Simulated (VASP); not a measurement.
## CdSe (Cadmoselite): structure and properties in VASP

How well does r2SCAN + rVV10 reproduce what experiment finds for CdSe (Cadmoselite)? The cell is relaxed first, and properties follow on it. The steps: first try, full relaxation (r2SCAN + rVV10), second relaxation, single point with fields (r2SCAN + rVV10), bands along the symmetry lines (r2SCAN + rVV10), total and projected DOS (r2SCAN + rVV10), vibrations at Γ (r2SCAN + rVV10), independent-particle dielectric function (r2SCAN + rVV10), band structure (r2SCAN + rVV10 + SOC), bands along the symmetry lines (HSE06) and band structure (TB-mBJ). The start is a cell from a database of measured crystal structures.

Method: r2SCAN with rVV10; plane waves and PAW (Cd, Se), in the first sound run; inputs show where later runs differ, in VASP 6.6.1.

**Measured values to reproduce.**

For CdSe, wurtzite (bulk CdSe powder, reprocessed earlier synchrotron data), “PDFgetX3: A rapid and highly automatable program for processing powder diffraction data into total scattering pair distribution functions” (2012, arxiv:1211.7126) gives, by X-ray total scattering PDF refinement: lattice constant a (hexagonal a, PDFgetX3 refinement) 4.2996 Å [bulk sample; PDF refinement value without reported uncertainty; measurement temperature …]; lattice constant c (hexagonal c, PDFgetX3 refinement) 7.0113 Å [bulk sample; PDF refinement value without reported uncertainty; measurement temperature …].

Report form: the programs' logs are mostly left out.

The database entry behind the starting cell differs from later determinations by our own check (inner coordinate of an old entry), so it need not match the best structure at ambient conditions.

## (1) The structure

Symmetry: P6_3mc, No. 186, hexagonal system. The conventional cell has a = 4.300 Å, b = 4.300 Å, c = 7.020 Å, α = 90.00°, β = 90.00°, γ = 120.00°. Nearest to Cd lie 4 Se at 2.61 to 2.70 Å. Nearest to Se lie 4 Cd at 2.61 to 2.70 Å. Farther neighbours and most contacts between anions are not listed.

As a file:

```cif
data_structure
_symmetry_space_group_name_H-M 'P 1'
_symmetry_Int_Tables_number 1
_cell_length_a 4.3000
_cell_length_b 4.3000
_cell_length_c 7.0200
_cell_angle_alpha 90.000
_cell_angle_beta 90.000
_cell_angle_gamma 120.000
_cell_volume 112.41
loop_
_atom_site_label
_atom_site_type_symbol
_atom_site_fract_x
_atom_site_fract_y
_atom_site_fract_z
_atom_site_occupancy
Cd1 Cd 0.33333 0.66667 0.00000 1
Cd2 Cd 0.66667 0.33333 0.50000 1
Se3 Se 0.33333 0.66667 0.38500 1
Se4 Se 0.66667 0.33333 0.88500 1
```

## (2) First try

This run is made with a changed input; what comes of it follows.

File INCAR:

```
SYSTEM = CdSe
PREC = Accurate
ENCUT = 400
EDIFF = 1E-06
NELM = 95
ISMEAR = 0
SIGMA = 0.05
LREAL = .FALSE.
ALGO = Normal
METAGGA = R2SCAN
LUSE_VDW = .TRUE.
IVDW_NL = 2
BPARAM = 11.95
CPARAM = 0.0093
LASPH = .TRUE.
NBANDS = 24
LORBIT = 11
LWAVE = .FALSE.
LCHARG = .FALSE.
KPAR = 4
IBRION = 2
NSW = 30
ISIF = 3
EDIFFG = -0.01
IMIX = 1
AMIX = 2
BMIX = 1E-04
```

File POSCAR:

```
CdSe
1.0
    4.3000000000      0.0000000000      0.0000000000
   -2.1500000000      3.7239092363      0.0000000000
    0.0000000000      0.0000000000      7.0200000000
Cd Se
2 2
Direct
    0.3333333333      0.6666666667      0.0000000000
    0.6666666667      0.3333333333      0.5000000000
    0.3333333333      0.6666666667      0.3850000000
    0.6666666667      0.3333333333      0.8850000000
```

File KPOINTS:

```
Automatic mesh
0
Gamma
6 6 3
0 0 0
```

Potentials, in the order of the species: Cd and Se (PBE family, release 64).

The run is started by

```
$ mpirun -np 4 vasp_std
```

It took 53 s on 4 MPI ranks of AMD EPYC 7R43, shared host.

The run ended with an error.

VASP's message: “ERROR FEXCP: supplied Exchange-correletion table is too small, maximal index : 4301”. No number of this run is used.

The fault in the input: mixing far too strong (IMIX = 1, AMIX = 2.0 and BMIX = 0.0001). Lower AMIX to 0.4 or under and return to the default mixer.

## (3) Full relaxation (r2SCAN + rVV10)

The start need not lie at this functional's minimum. ISIF = 3 frees volume, shape and positions, and EDIFFG sets the threshold on forces and stress at which the search stops.

INCAR, as its differences from that of step 2:

```diff
@@ -4,3 +4,3 @@
 EDIFF = 1E-06
-NELM = 95
+NELM = 100
 ISMEAR = 0
@@ -21,7 +21,4 @@
 IBRION = 2
-NSW = 30
+NSW = 60
 ISIF = 3
 EDIFFG = -0.01
-IMIX = 1
-AMIX = 2
-BMIX = 1E-04
```

POSCAR is that of step 2.

KPOINTS is that of step 2.

The run is started by

```
$ mpirun -np 4 vasp_std
```

The job ended after 7.9 min (4 MPI ranks; peak memory 1.3 GiB).

The gap is read on the k-mesh alone, so it is an upper bound where the band edges lie off the mesh. The PAW data sets were made with PBE, which is usual practice but a small mismatch for other functionals. The run keeps the 12 symmetry operations of its start, so it cannot find a distortion of lower symmetry.

Relaxation path:

```tsv
step	energy less that of the first step (eV)	largest force (eV/Å)	pressure (GPa)	volume (Å³)
1	0.0000	0.2896	0.73	112.41
2	-0.0177	0.0420	-0.42	114.49
3	-0.0183	0.0806	-0.26	114.18
4	-0.0198	0.0390	0.04	113.53
5	-0.0199	0.0283	0.12	113.37
6	-0.0210	0.0249	0.11	113.40
7	-0.0225	0.0105	0.06	113.48
8	-0.0225	0.0074	-0.09	113.79
9	-0.0226	0.0025	-0.01	113.63
```

```tsv
conventional cell, symmetrised	before	after	change
a (Å)	4.300	4.316	+0.4 %
b (Å)	4.300	4.316	+0.4 %
c (Å)	7.020	7.045	+0.4 %
volume (Å³/atom)	28.10	28.41	+1.1 %
```

The atoms that moved most (Å, as changes of fractional coordinates times the final cell):

```tsv
atom	dx	dy	dz	length
Cd1	0.000	0.000	0.033	0.033
Se3	0.000	0.000	-0.033	0.033
Se4	0.000	0.000	-0.033	0.033
Cd2	0.000	0.000	0.033	0.033
```

The relaxed structure:

```
Cd Se
1.0
     4.31563    0.00000    0.00000
    -2.15781    3.73744    0.00000
     0.00000    0.00000    7.04463
Cd Se
2 2
Direct
  0.33333 0.66667 0.00469
  0.66667 0.33333 0.50469
  0.33333 0.66667 0.38031
  0.66667 0.33333 0.88031
```

A gap read on the k-mesh alone can miss the band edges.

Numbers from this step:

| Item | Value |
| --- | --- |
| electrons | 36 |
| bands | 24 |
| irreducible k-points | 14 |
| symmetry operations | 12 |
| free energy (TOTEN) | -70.6305 eV |
| Fermi energy | 0.7775 eV |
| pressure | -0.005465 GPa |
| metallic | no |
| valence top at k | 0, 0, 0 |
| conduction bottom at k | 0, 0, 0 |
| least direct gap at k | 0, 0, 0 |
| SCF cycles over all ionic steps | 65 |
| gap on the k-mesh | 1.074 eV |
| least direct gap on the k-mesh | 1.074 eV |

It ends with a largest force of 0.002 eV/Å and a pressure of -0.01 GPa. The volume lies +1.1 % from that of the database's start.

## (4) Second relaxation

The basis stayed that of the start cell while the cell moved. A rerun from the cell reached resets it; the error of the finite cutoff stays.

INCAR is that of step 3.

File POSCAR:

```
CdSe
1.0
    4.3156289234      0.0000000000      0.0000000000
   -2.1578144617      3.7374442810      0.0000000000
    0.0000000000      0.0000000000      7.0446329691
Cd Se
2 2
Direct
    0.3333333333      0.6666666667      0.0046907969
    0.6666666667      0.3333333333      0.5046907969
    0.3333333333      0.6666666667      0.3803092031
    0.6666666667      0.3333333333      0.8803092031
```

KPOINTS is that of step 3.

The run is started by

```
$ mpirun -np 4 vasp_std
```

Run time: 78 s. Hardware: 4 MPI ranks; peak memory 1.3 GiB.

Little changed from the start: no atom moved by 0.005 Å and no cell edge by 0.1 %.

Numbers from this step:

- free energy (TOTEN): -70.6334 eV
- Fermi energy: 0.7777 eV
- pressure: 0.01190 GPa
- SCF cycles over all ionic steps: 14
- gap on the k-mesh: 1.075 eV
- least direct gap on the k-mesh: 1.075 eV

It ends with a largest force of 0.002 eV/Å and a pressure of 0.01 GPa. The volume moved by under 0.01 %: the run met its threshold at the first step.

## (5) Single point with fields (r2SCAN + rVV10)

A single point on the relaxed cell gives a clean self-consistent state, with density, ELF and potential written out.

INCAR, as its differences from that of step 4:

```diff
@@ -18,7 +18,5 @@
 LWAVE = .FALSE.
-LCHARG = .FALSE.
-KPAR = 4
-IBRION = 2
-NSW = 60
-ISIF = 3
-EDIFFG = -0.01
+LCHARG = .TRUE.
+ISIF = 2
+LELF = .TRUE.
+LVHAR = .TRUE.
```

POSCAR is that of step 4.

KPOINTS is that of step 4.

The run is started by

```
$ mpirun -np 4 vasp_std
```

It took 43 s on 4 MPI ranks; peak memory 0.65 GiB; 2.8 min of CPU time.

Numbers from this step:

| Item | Value |
| --- | --- |
| SCF cycles | 14 |

Valence electrons inside each PAW sphere by angular momentum. Sphere charges, by row:

```tsv
atom	s (e)	p (e)	d (e)	tot (e)
Cd1	0.419	0.302	9.567	10.29
Cd2	0.419	0.302	9.567	10.29
Se3	1.437	2.444	0.021	3.902
Se4	1.437	2.444	0.021	3.902
```

Electrostatic potential energy in the ac plane at fractional y = 0.333, with atoms of Cd and Se within 0.2 Å of it. With pseudopotentials it is smooth inside the atoms' cores, unlike the true potential.

Values in eV, 22 rows by 14 columns, each cell a mean:
```
  1   0   0   0   1   1  -2 -19 -37 -42 -40 -25  -5   1
  2   2   1   1   2   1  -6 -34 -40 -32 -39 -39 -13  -1
  3   3   3   3   3   1  -8 -38 -38 -19 -32 -42 -17  -1
  4   4   4   4   4   2  -4 -30 -41 -39 -41 -36 -10   1
  4   4   5   5   4   3   0 -11 -27 -35 -31 -16  -2   2
  5   5   5   5   5   4   3   0  -4  -7  -5  -1   2   4
  4   5   5   5   5   4   3   1  -1  -2  -1   0   2   4
  4   5   5   5   4   3   1  -2  -6  -7  -6  -3   0   3
  3   4   5   4   4   2  -2  -9 -11 -12 -11 -10  -4   0
  3   4   4   4   3   0  -6 -11 -13 -13 -13 -12  -8  -2
  2   3   4   3   3  -1  -7 -12 -13 -13 -13 -12  -9  -3
  2   3   2   2   2   0  -6 -11 -13 -13 -13 -12  -8  -2
  2   2   1   2   2   1  -3  -9 -11 -12 -12 -10  -5   0
  2   2   1   1   2   2   0  -4  -7  -9  -8  -5  -1   2
  3   2   2   2   3   3   3   1   0  -1   0   1   2   3
  4   3   3   3   4   4   4   3   3   3   3   3   4   4
  4   4   4   4   4   4   5   4   4   4   4   4   5   5
  4   4   4   4   4   4   5   5   5   5   5   5   5   5
  4   3   3   3   3   4   4   5   5   5   5   5   5   4
  3   2   1   2   2   3   4   4   4   4   4   4   4   4
  2   1   0   0   1   3   3   2   1   0   1   2   3   3
  1   0  -1  -1   1   2   1  -2  -8 -13 -10  -3   1   2
```
Columns run along a (4.3 Å; values clipped at the 3rd and 97th percentile), rows up along c (7.0 Å). Atoms in or near the plane, at fractional coordinates: Cd at (0.67, 0.50), Se at (0.67, 0.88).

ELF in the ac plane at fractional y = 0.333, with atoms of Cd and Se within 0.2 Å of it. It is the smooth field of the valence electrons, not physical close to the nuclei.

Ten even steps from '0' (0.00) to '9' (0.85), each cell a mean:
```
31112699999997
41113799867998
42113799756998
41013799878998
31003689999997
20001468999875
10000134444432
00000112222211
11111122212221
12322122000221
24553221000121
46775222000122
57876322212222
67887422233213
67776421121113
56665311111112
34443210000001
11221000000000
01111000111000
11111123454321
11211247788752
21212479999985
```
Columns run along a (4.3 Å), rows up along c (7.0 Å). Atoms in or near the plane, at fractional coordinates: Cd at (0.67, 0.50), Se at (0.67, 0.88).

Valence density in the ac plane at fractional y = 0.333, with atoms of Cd and Se within 0.2 Å of it. It is the smooth field of the valence electrons, not physical close to the nuclei.

Ten steps, logarithmic in the rise over the least value, from '0' (-0.1 e/Å³) to '9' (9.0 e/Å³), each cell a mean:
```
32223344555543
32222345434543
22222345403543
22222345544543
22222234555443
22122233444432
22112223343322
22122223444332
22222235676532
22222346898743
22222347999853
33333346898753
33333335677543
33333333454333
23332222232222
22222222222222
22222222222222
22222222222222
22222222222222
22222222222222
22222223333322
22332334444433
```
Columns run along a (4.3 Å), rows up along c (7.0 Å). Atoms in or near the plane, at fractional coordinates: Cd at (0.67, 0.50), Se at (0.67, 0.88).

In this run the pressure is 0.01 GPa, small enough to go on.

## (6) Bands along the symmetry lines (r2SCAN + rVV10)

Levels along the symmetry lines show where the bands peak and cross; KPOINTS_OPT computes them in the converged potential.

INCAR, as its differences from that of step 5:

```diff
@@ -15,8 +15,6 @@
 LASPH = .TRUE.
-NBANDS = 24
+NBANDS = 32
 LORBIT = 11
 LWAVE = .FALSE.
-LCHARG = .TRUE.
-ISIF = 2
-LELF = .TRUE.
-LVHAR = .TRUE.
+LCHARG = .FALSE.
+KPAR = 4
```

POSCAR is that of step 5.

KPOINTS is that of step 5.

File KPOINTS_OPT:

```
Line mode
16
Line-mode
Reciprocal
  0.00000000   0.00000000   0.00000000 GAMMA
  0.50000000   0.00000000   0.00000000 M

  0.50000000   0.00000000   0.00000000 M
  0.33333333   0.33333333   0.00000000 K

  0.33333333   0.33333333   0.00000000 K
  0.00000000   0.00000000   0.00000000 GAMMA

  0.00000000   0.00000000   0.00000000 GAMMA
  0.00000000   0.00000000   0.50000000 A

  0.00000000   0.00000000   0.50000000 A
  0.50000000   0.00000000   0.50000000 L

  0.50000000   0.00000000   0.50000000 L
  0.33333333   0.33333333   0.50000000 H

  0.33333333   0.33333333   0.50000000 H
  0.00000000   0.00000000   0.50000000 A

  0.50000000   0.00000000   0.50000000 L
  0.50000000   0.00000000   0.00000000 M

  0.33333333   0.33333333   0.00000000 K
  0.33333333   0.33333333   0.50000000 H
```

The run is started by

```
$ mpirun -np 4 vasp_std
```

Run time: 4.3 min. Hardware: 4 MPI ranks; peak memory 1.3 GiB; 17 min of CPU time.

Spin-orbit coupling is off here; it would split degenerate levels, and it lifts a valence top of Se p states by about 0.1 eV.

This step gave:

| Quantity | Value |
| --- | --- |
| SCF cycles | 15 |
| bands | 32 |
| Fermi energy | 0.7878 eV |
| pressure | -8.38e-5 GPa |
| least gap on mesh and path | 1.075 eV |
| least direct gap on mesh and path | 1.075 eV |

The electronic bands at the labelled points (eV, zero at the valence-band top; v1 is the highest filled band, c1 the lowest empty one):

```tsv
point	v4	v3	v2	v1	c1	c2	c3	c4
Γ	-0.76	-0.05	0.00	0.00	1.07	2.62	6.35	6.35
0.47 of the way	-1.95	-1.31	-0.46	-0.34	2.86	3.85	5.50	6.37
M	-2.67	-1.87	-1.34	-0.76	3.63	3.65	5.00	6.55
0.53 of the way	-2.73	-2.21	-1.50	-1.31	4.40	4.72	4.74	6.52
K	-3.09	-1.89	-1.89	-1.70	4.42	5.22	5.22	7.21
0.53 of the way	-2.38	-1.57	-0.62	-0.56	3.27	4.41	5.41	5.83
Γ	-0.76	-0.05	0.00	0.00	1.07	2.62	6.35	6.35
0.53 of the way	-0.64	-0.64	-0.14	-0.14	2.14	2.73	6.15	6.44
A	-0.40	-0.40	-0.40	-0.40	2.78	2.78	6.23	6.23
0.47 of the way	-1.35	-1.35	-0.86	-0.86	3.76	3.76	5.36	5.36
L	-1.37	-1.37	-1.35	-1.35	3.28	3.28	5.23	5.23
0.47 of the way	-1.95	-1.95	-1.19	-1.19	3.78	3.78	5.61	5.61
H	-2.47	-2.47	-1.13	-1.13	4.18	4.18	6.02	6.02
0.47 of the way	-1.45	-1.45	-1.27	-1.27	4.12	4.12	5.43	5.43
A	-0.40	-0.40	-0.40	-0.40	2.78	2.78	6.23	6.23
jump to L	-1.37	-1.37	-1.35	-1.35	3.28	3.28	5.23	5.23
0.53 of the way	-2.24	-1.74	-1.16	-0.92	3.18	3.69	5.50	5.67
M	-2.67	-1.87	-1.34	-0.76	3.63	3.65	5.00	6.55
jump to K	-3.09	-1.89	-1.89	-1.70	4.42	5.22	5.22	7.21
0.47 of the way	-2.94	-1.92	-1.55	-1.55	4.77	4.77	4.84	6.92
H	-2.47	-2.47	-1.13	-1.13	4.18	4.18	6.02	6.02
```

Of the projections kept (Cd, Se), the largest for each band there; the rest of the weight can lie on other orbitals:

```tsv
point	v4	v3	v2	v1	c1	c2	c3	c4
Γ	Se 0.80	Se 0.82	Se 0.82	Se 0.82	Cd 0.58	Cd 0.68	Cd 0.75	Cd 0.75
M	Se 0.74	Se 0.80	Se 0.77	Se 0.80	Cd 0.54	Cd 0.70	Se 0.57	Se 0.62
K	Se 0.78	Se 0.76	Se 0.76	Se 0.76	Cd 0.64	Se 0.55	Se 0.55	Se 0.78
Γ	Se 0.80	Se 0.82	Se 0.82	Se 0.82	Cd 0.58	Cd 0.68	Cd 0.75	Cd 0.75
A	Se 0.80	Se 0.80	Se 0.80	Se 0.80	Cd 0.53	Cd 0.53	Se 0.57	Se 0.57
L	Se 0.79	Se 0.79	Se 0.80	Se 0.80	Cd 0.65	Cd 0.65	Cd 0.63	Cd 0.63
```

The path finds the gap of the mesh within 0.02 eV, so the mesh comes close to both band edges.

## (7) Total and projected DOS (r2SCAN + rVV10)

A density of states needs more k-points than a total energy; ISMEAR = -5 takes tetrahedra, and LORBIT projects the states on the PAW spheres. The mesh is finer than in the run before.

INCAR, as its differences from that of step 6:

```diff
@@ -5,3 +5,3 @@
 NELM = 100
-ISMEAR = 0
+ISMEAR = -5
 SIGMA = 0.05
@@ -20 +20,2 @@
 KPAR = 4
+NEDOS = 2001
```

POSCAR is that of step 6.

File KPOINTS:

```
Automatic mesh
0
Gamma
9 9 5
0 0 0
```

The run is started by

```
$ mpirun -np 4 vasp_std
```

It took 2.4 min on 4 MPI ranks; peak memory 1.4 GiB; 9.7 min of CPU time.

This step gave:

| Quantity | Value |
| --- | --- |
| irreducible k-points | 36 |
| free energy (TOTEN) | -70.6386 eV |
| Fermi energy | 0.5613 eV |
| pressure | -0.008801 GPa |
| gap on the k-mesh | 1.076 eV |
| least direct gap on the k-mesh | 1.076 eV |

The density of states has structure finer than the step of the table below, so its rows give means over 0.5 eV, whole bins alone (the curve runs from -6.97 to 6.91 eV). Peaks (eV: height): total -3.98: 8.02, -1.40: 5.86, -1.06: 7.03, 6.79: 7.11; Se p -3.98: 2.28, -1.94: 1.62, -1.40: 2.55, -1.06: 3.25; Cd s -3.98: 1.62, 3.92: 0.689, 5.53: 0.413; Cd d -3.98: 0.192, -1.40: 0.313, -1.06: 0.422, 6.79: 0.196.

States under -7.0 eV and over 6.9 eV are left out, among them most of the Cd d (centred near -7.8 eV) states. The density of states by energy, zero at the valence-band top; means over each step; values in states/eV/cell:

```tsv
energy (eV)	total	Se p	Cd s	Cd d
-5.0	0	0	0	0
-4.5	0.0450	0.0127	0.00772	8.7e-4
-4.0	4.01	1.13	0.781	0.111
-3.5	2.07	0.586	0.350	0.106
-3.0	0.926	0.277	0.110	0.0565
-2.5	2.14	0.750	0.0977	0.0969
-2.0	3.33	1.29	0.0778	0.154
-1.5	3.97	1.70	0.0452	0.212
-1.0	5.14	2.37	0.0267	0.325
-0.5	2.05	1.02	0.00353	0.161
0.0	0.263	0.138	7.6e-5	0.0242
0.5	0	0	0	0
1.0	2.9e-4	1.7e-5	6.5e-5	0
1.5	0.0164	0.00208	0.00364	2.0e-5
2.0	0.0856	0.0138	0.0173	8.8e-4
2.5	0.208	0.0369	0.0402	0.00191
3.0	0.762	0.107	0.152	0.00620
3.5	2.40	0.281	0.464	0.0281
4.0	2.87	0.339	0.574	0.0503
4.5	1.37	0.191	0.254	0.0306
5.0	0.998	0.154	0.129	0.0298
5.5	4.19	0.507	0.334	0.128
6.0	2.34	0.291	0.147	0.0677
6.5	1.83	0.169	0.0488	0.0419
```

The gap on this mesh is 1.08 eV. In the top eV of the valence band the largest shares in the PAW spheres are Se p 48 % and Cd d 7 %. The rest lies in smaller channels or between the spheres.

## (8) Vibrations at Γ (r2SCAN + rVV10)

Zone-centre modes test whether the atoms sit at a minimum within this cell. IBRION = 6 takes the force constants from differences of forces between displaced cells, so the forces must be tight.

File INCAR:

```
SYSTEM = CdSe
PREC = Accurate
ENCUT = 400
EDIFF = 1E-08
NELM = 100
ISMEAR = 0
SIGMA = 0.05
LREAL = .FALSE.
ALGO = Normal
METAGGA = R2SCAN
LUSE_VDW = .TRUE.
IVDW_NL = 2
BPARAM = 11.95
CPARAM = 0.0093
LASPH = .TRUE.
NBANDS = 24
LORBIT = 11
LWAVE = .FALSE.
LCHARG = .FALSE.
KPAR = 4
IBRION = 6
NFREE = 2
POTIM = 0.015
ISIF = 2
NSW = 1
```

POSCAR is that of step 7.

File KPOINTS:

```
Automatic mesh
0
Gamma
6 6 3
0 0 0
```

The run is started by

```
$ mpirun -np 4 vasp_std
```

Wall time 15 min (4 MPI ranks); peak memory 1.7 GiB.

The last energy, forces, stress and levels in OUTCAR belong to the last displaced cell, not to the cell of POSCAR.

This step gave:

| Property | Result |
| --- | --- |
| bands | 24 |
| irreducible k-points | 14 |
| pressure of the cell | 0.005821 GPa |
| largest force of the cell | 0.002285 eV/Å |

Transverse limit, no LO-TO splitting. The modes at Γ (shares of kinetic energy by element, %):

```tsv
mode	frequency (cm⁻¹)	symmetry	Cd %	Se %
1	-0.3	acoustic	59	41
2	-0.2	acoustic	59	41
3	-0.2	acoustic	59	41
4	30.0	E2	65	35
5	30.0	E2	65	35
6	124.5	B	85	15
7	167.9	A1	41	59
8	171.8	E1	41	59
9	171.8	E1	41	59
10	175.9	E2	35	65
11	175.9	E2	35	65
12	190.4	B	15	85
```

Displacements in mode 5 (30.0 cm⁻¹), the largest set to 1:
```
Cd1  0.00  1.00  0.00
Cd2  0.00 -1.00  0.00
Se3  0.00 -0.88  0.00
Se4  0.00  0.88  0.00
```

Displacements in mode 12 (190.4 cm⁻¹), the largest set to 1:
```
Cd1  0.00  0.00 -0.35
Cd2  0.00  0.00  0.35
Se3  0.00  0.00  1.00
Se4  0.00  0.00 -1.00
```

The three acoustic modes lie within 0.3 cm⁻¹ of zero, and all others are real. By the characters of their eigenvectors the optical modes sort into (cm⁻¹) Raman active: E2 30, A1 168, E1 172, E2 176; infrared active: A1 168, E1 172; silent: B 125, B 190. B labels carry no number here, since it depends on the setting of the axes.

[end of part 1 of 2]

[Lines on the potential files, build, host, timing and source positions are cut from VASP's logs without a mark.]

[Logs are printed without paths, hosts, clocks, repeated set-up lines and the standing remarks that a program may print on its own settings, such as how far it seeks lower states.]

[Hosts, paths, dates, database ids (printed as entryN), source tags and the programs' standing remarks are cut or masked in the printed files.]

[A measured line is paired with the nearest computed mode of its activity, which favours agreement.]

[In band tables of VASP the shares of atoms and orbitals are scaled to a sum of 1 inside the atoms' spheres.]
